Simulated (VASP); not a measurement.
# LiScTl2Cl6 (Fm-3m) in VASP: a series of runs, part 2 of 2

VASP 6.6.1. The steps go on from the part before.

## 3. Single point, r2SCAN

Contents of POSCAR:

```
LiScTl2Cl6
1.0
    0.0000000000      5.0750760000      5.0750760000
    5.0750760000      0.0000000000      5.0750760000
    5.0750760000      5.0750760000      0.0000000000
Li Sc Tl Cl
1 1 2 6
Direct
    0.5000000000      0.5000000000      0.5000000000
    0.0000000000      0.0000000000      0.0000000000
    0.2500000000      0.2500000000      0.2500000000
    0.7500000000      0.7500000000      0.7500000000
    0.7541960000      0.2458040000      0.2458040000
    0.2458040000      0.7541960000      0.7541960000
    0.2458040000      0.7541960000      0.2458040000
    0.7541960000      0.2458040000      0.7541960000
    0.2458040000      0.2458040000      0.7541960000
    0.7541960000      0.7541960000      0.2458040000
```

Contents of INCAR.step1:

```
PREC     = Accurate       # precision mode
ENCUT    = 520            # plane-wave cutoff, eV
ISMEAR   = 0              # smearing method
SIGMA    = 0.05           # smearing width, eV
LREAL    = False          # projectors in reciprocal space
LASPH    = True           # aspherical terms in the spheres
NELM     = 60             # most SCF steps
NBANDS   = 52             # bands
NELECT   = 81.5         
GGA      = PE             # functional
ALGO     = Normal         # electronic algorithm
EDIFF    = 1E-4           # SCF threshold, eV
LWAVE    = True           # write WAVECAR
LCHARG   = False          # write CHGCAR
```

Contents of INCAR.step2:

```
PREC     = Accurate       # precision mode
ENCUT    = 520            # plane-wave cutoff, eV
EDIFF    = 1E-6           # SCF threshold, eV
ISMEAR   = 0              # smearing method
SIGMA    = 0.05           # smearing width, eV
LREAL    = False          # projectors in reciprocal space
LASPH    = True           # aspherical terms in the spheres
NELM     = 60             # most SCF steps
ALGO     = Normal         # electronic algorithm
ISIF     = 2              # what is computed and relaxed
LWAVE    = False          # write WAVECAR
LCHARG   = True           # write CHGCAR
METAGGA  = R2SCAN         # meta-GGA
LMIXTAU  = True         
LELF     = True           # ELF
LVHAR    = True         
NBANDS   = 52             # bands
NELECT   = 81.5         
ISTART   = 1
```

Contents of KPOINTS:

```
Automatic mesh
0
Gamma
  4 4 4
```

Potentials or basis: VASP PAW PBE potentials, release 64 (Li_sv, Sc_sv, Tl_d, Cl).

Command:

```
$ cat potpaw_PBE.64/Li_sv/POTCAR potpaw_PBE.64/Sc_sv/POTCAR potpaw_PBE.64/Tl_d/POTCAR potpaw_PBE.64/Cl/POTCAR > POTCAR
$ cp INCAR.step1 INCAR
$ mpirun -np 1 vasp_std > vasp.out
$ cp INCAR.step2 INCAR
$ mpirun -np 1 vasp_std > vasp.out
```

OUTCAR:

```text
PREC = Accurate
   ENCUT = 520
   EDIFF = 1E-6
   ISMEAR = 0
   LREAL = False
   LASPH = True
   NELM = 60
   ISIF = 2
   METAGGA = R2SCAN
   NELECT = 81.5
   ISTART = 1

 ion  position               nearest neighbor table
   1  0.500  0.500  0.500-   5 2.58   6 2.58   7 2.58   8 2.58   9 2.58  10 2.58
   2  0.000  0.000  0.000-   5 2.49   6 2.49   7 2.49   8 2.49   9 2.49  10 2.49
   3  0.250  0.250  0.250-
   4  0.750  0.750  0.750-
   5  0.754  0.246  0.246-   2 2.49   1 2.58
   6  0.246  0.754  0.754-   2 2.49   1 2.58
   7  0.246  0.754  0.246-   2 2.49   1 2.58
   8  0.754  0.246  0.754-   2 2.49   1 2.58
   9  0.246  0.246  0.754-   2 2.49   1 2.58
  10  0.754  0.754  0.246-   2 2.49   1 2.58

  LATTYP: Found a face centered cubic cell.
 ALAT       =    10.1501520000

  Lattice vectors:

 A1 = (   0.0000000000,   5.0750760000,   5.0750760000)
 A2 = (   5.0750760000,   0.0000000000,   5.0750760000)
 A3 = (   5.0750760000,   5.0750760000,   0.0000000000)

Analysis of symmetry for initial positions (statically):
=====================================================================
 Subroutine PRICEL returns:
 Original cell was already a primitive cell.

 Routine SETGRP: Setting up the symmetry group for a
 face centered cubic supercell.

 Subroutine GETGRP returns: Found 48 space group operations
 (whereof 48 operations were pure point group operations)
 out of a pool of 48 trial point group operations.

The static configuration has the point symmetry O_h .

Analysis of symmetry for dynamics (positions and initial velocities):
=====================================================================
 Subroutine PRICEL returns:
[... 130 lines left out ...]
  Fermi-wavevector in a.u.,A,eV,Ry     =   1.110047  2.097685 16.765167  1.232205
  Thomas-Fermi vector in A             =   2.246594
   LORBIT       =      0    0 simple, 1 ext, 2 COOP (PROOUT), +10 PAW based schemes
   METAGGA = R2SCAN    functional components
   LHFCALC =     F    Hartree Fock is set to
   AEXX    =    0.0000 exact exchange contribution
   IVDW    =     0    specifies the selected vdW correction
   LEPSILON=     F    determine dielectric tensor
   LRPA    =     F    only Hartree local field effects (RPA)
 non-spin polarized calculation
 Gauss-broadening in eV      SIGMA  =   0.05
  energy-cutoff  :      520.00
  volume of cell :      261.43
 maximum number of plane-waves:      7119
 NGX is ok and might be reduce to    54
   NGX = 27   NGY = 27   NGZ = 27

 number of electron      81.5000022 magnetization

 Free energy of the ion-electron system (eV)
  ---------------------------------------------------
  ext. energy  EPLUGINS =         0.00000000
  ---------------------------------------------------
  free energy    TOTEN  =      -175.38704125 eV

  energy without entropy =     -175.37981932  energy(sigma->0) =     -175.38343029

 E-fermi :   0.1185     XC(G=0):  -9.0040

 val. band max:        0.1115322180   @ k =   0.5000   0.5000   0.0000
 cond. band min:       0.1969619018   @ k =   0.0000   0.0000   0.0000
 fundamental gap:      0.0854296838
 Fermi energy:         0.1185192271

 k-point     1 :       0.0000    0.0000    0.0000
  band No.  band energies     occupation
      1     -50.0225      2.00000
      2     -44.9701      2.00000
      3     -27.6547      2.00000
      4     -27.6547      2.00000
      5     -27.6547      2.00000
      6     -13.8147      2.00000
[... 429 lines left out ...]
     51       6.4640      0.00000
     52       6.4640      0.00000

------------------------ aborting loop because EDIFF is reached ----------------------------------------

  FORCE on cell =-STRESS in cart. coord.  units (eV):
  Direction    XX          YY          ZZ          XY          YZ          ZX
  --------------------------------------------------------------------------------------
  -------------------------------------------------------------------------------------
  Total       -5.6097659     -5.6097659     -5.6097659     -0.0000000      0.0000000     -0.0000000
  in kB      -34.3793511    -34.3793511    -34.3793511     -0.0000000      0.0000000     -0.0000000
  external PRESSURE =     -34.3793511 kB  Pullay stress =       0.0000000 kB

 VOLUME and BASIS-vectors are now :
 -----------------------------------------------------------------------------
  energy-cutoff  :      520.00
  volume of cell :      261.43
      direct lattice vectors                 reciprocal lattice vectors
     0.000000000  5.075076000  5.075076000    -0.098520692  0.098520692  0.098520692
     5.075076000  0.000000000  5.075076000     0.098520692 -0.098520692  0.098520692
     5.075076000  5.075076000  0.000000000     0.098520692  0.098520692 -0.098520692

 POSITION                                       TOTAL-FORCE (eV/Angst)
 -----------------------------------------------------------------------------------
      5.07508      5.07508      5.07508         0.000000     -0.000000     -0.000000
      0.00000      0.00000      0.00000         0.000000     -0.000000     -0.000000
      2.53754      2.53754      2.53754         0.000000     -0.000000      0.000000
      7.61261      7.61261      7.61261         0.000000     -0.000000      0.000000
      2.49495      5.07508      5.07508         0.010288     -0.000000      0.000000
      7.65520      5.07508      5.07508        -0.010288     -0.000000      0.000000
      5.07508      2.49495      5.07508         0.000000      0.010288      0.000000
      5.07508      7.65520      5.07508         0.000000     -0.010288      0.000000
      5.07508      5.07508      2.49495         0.000000     -0.000000      0.010288
      5.07508      5.07508      7.65520         0.000000     -0.000000     -0.010288
 -----------------------------------------------------------------------------------
    total drift:                               -0.000000     -0.000000      0.000000

  FREE ENERGIE OF THE ION-ELECTRON SYSTEM (eV)
  ---------------------------------------------------
  free  energy   TOTEN  =      -175.3870412524 eV

  energy  without entropy=     -175.3798193190  energy(sigma->0) =     -175.38343029
```

OSZICAR.step1:

```text
N       E                     dE             d eps       ncg     rms          rms(c)
DAV:   1     0.780326836170E+03    0.78033E+03   -0.35202E+04   832   0.143E+03
DAV:   2     0.514878495250E+02   -0.72884E+03   -0.70549E+03   920   0.367E+02
DAV:   3    -0.379988624711E+02   -0.89487E+02   -0.86521E+02  1224   0.123E+02
DAV:   4    -0.432862246243E+02   -0.52874E+01   -0.51934E+01  1232   0.286E+01
DAV:   5    -0.437835670757E+02   -0.49734E+00   -0.49661E+00  1352   0.572E+00    0.103E+01
DAV:   6    -0.404456495890E+02    0.33379E+01   -0.63189E+00  1208   0.156E+01    0.556E+00
DAV:   7    -0.403317823364E+02    0.11387E+00   -0.70508E-01  1120   0.363E+00    0.319E+00
DAV:   8    -0.403198173810E+02    0.11965E-01   -0.22527E-01  1232   0.244E+00    0.610E-01
DAV:   9    -0.403121922759E+02    0.76251E-02   -0.61274E-02  1104   0.160E+00    0.489E-01
DAV:  10    -0.403127725748E+02   -0.58030E-03   -0.60727E-03  1268   0.592E-01    0.254E-01
DAV:  11    -0.403129908605E+02   -0.21829E-03   -0.24948E-03  1108   0.243E-01    0.139E-01
DAV:  12    -0.403130816535E+02   -0.90793E-04   -0.78550E-04  1188   0.132E-01
   1 F= -.40313082E+02 E0= -.40309203E+02  d E =-.775744E-02
```

It took 16 min on 1 thread of Oxide Virtual Turin-like, shared host; peak memory 0.47 GiB.

What came out:

- Free energy: -175.3870 eV
- Largest force: 0.010 eV/Å

Forces in eV/Å, atoms in the order of the input:
```
Li   0.000  0.000  0.000
Sc   0.000  0.000  0.000
Tl   0.000  0.000  0.000
Tl   0.000  0.000  0.000
Cl   0.010  0.000  0.000
Cl  -0.010  0.000  0.000
Cl   0.000  0.010  0.000
Cl   0.000 -0.010  0.000
Cl   0.000  0.000  0.010
Cl   0.000  0.000 -0.010
```

Caveat: the cell carries a net charge on a neutralising background, which shifts energy and pressure; the cell is charged against a uniform background, so pressure and absolute levels hang on convention; the cutoff is under 1.25 times the usual one of these potentials, so pressure, stress and relaxed cells hold a basis-set (Pulay) error; the PAW data sets were made with another functional, which shifts forces and pressure a little; spin-orbit coupling is left out, which moves the levels of the heavy elements.
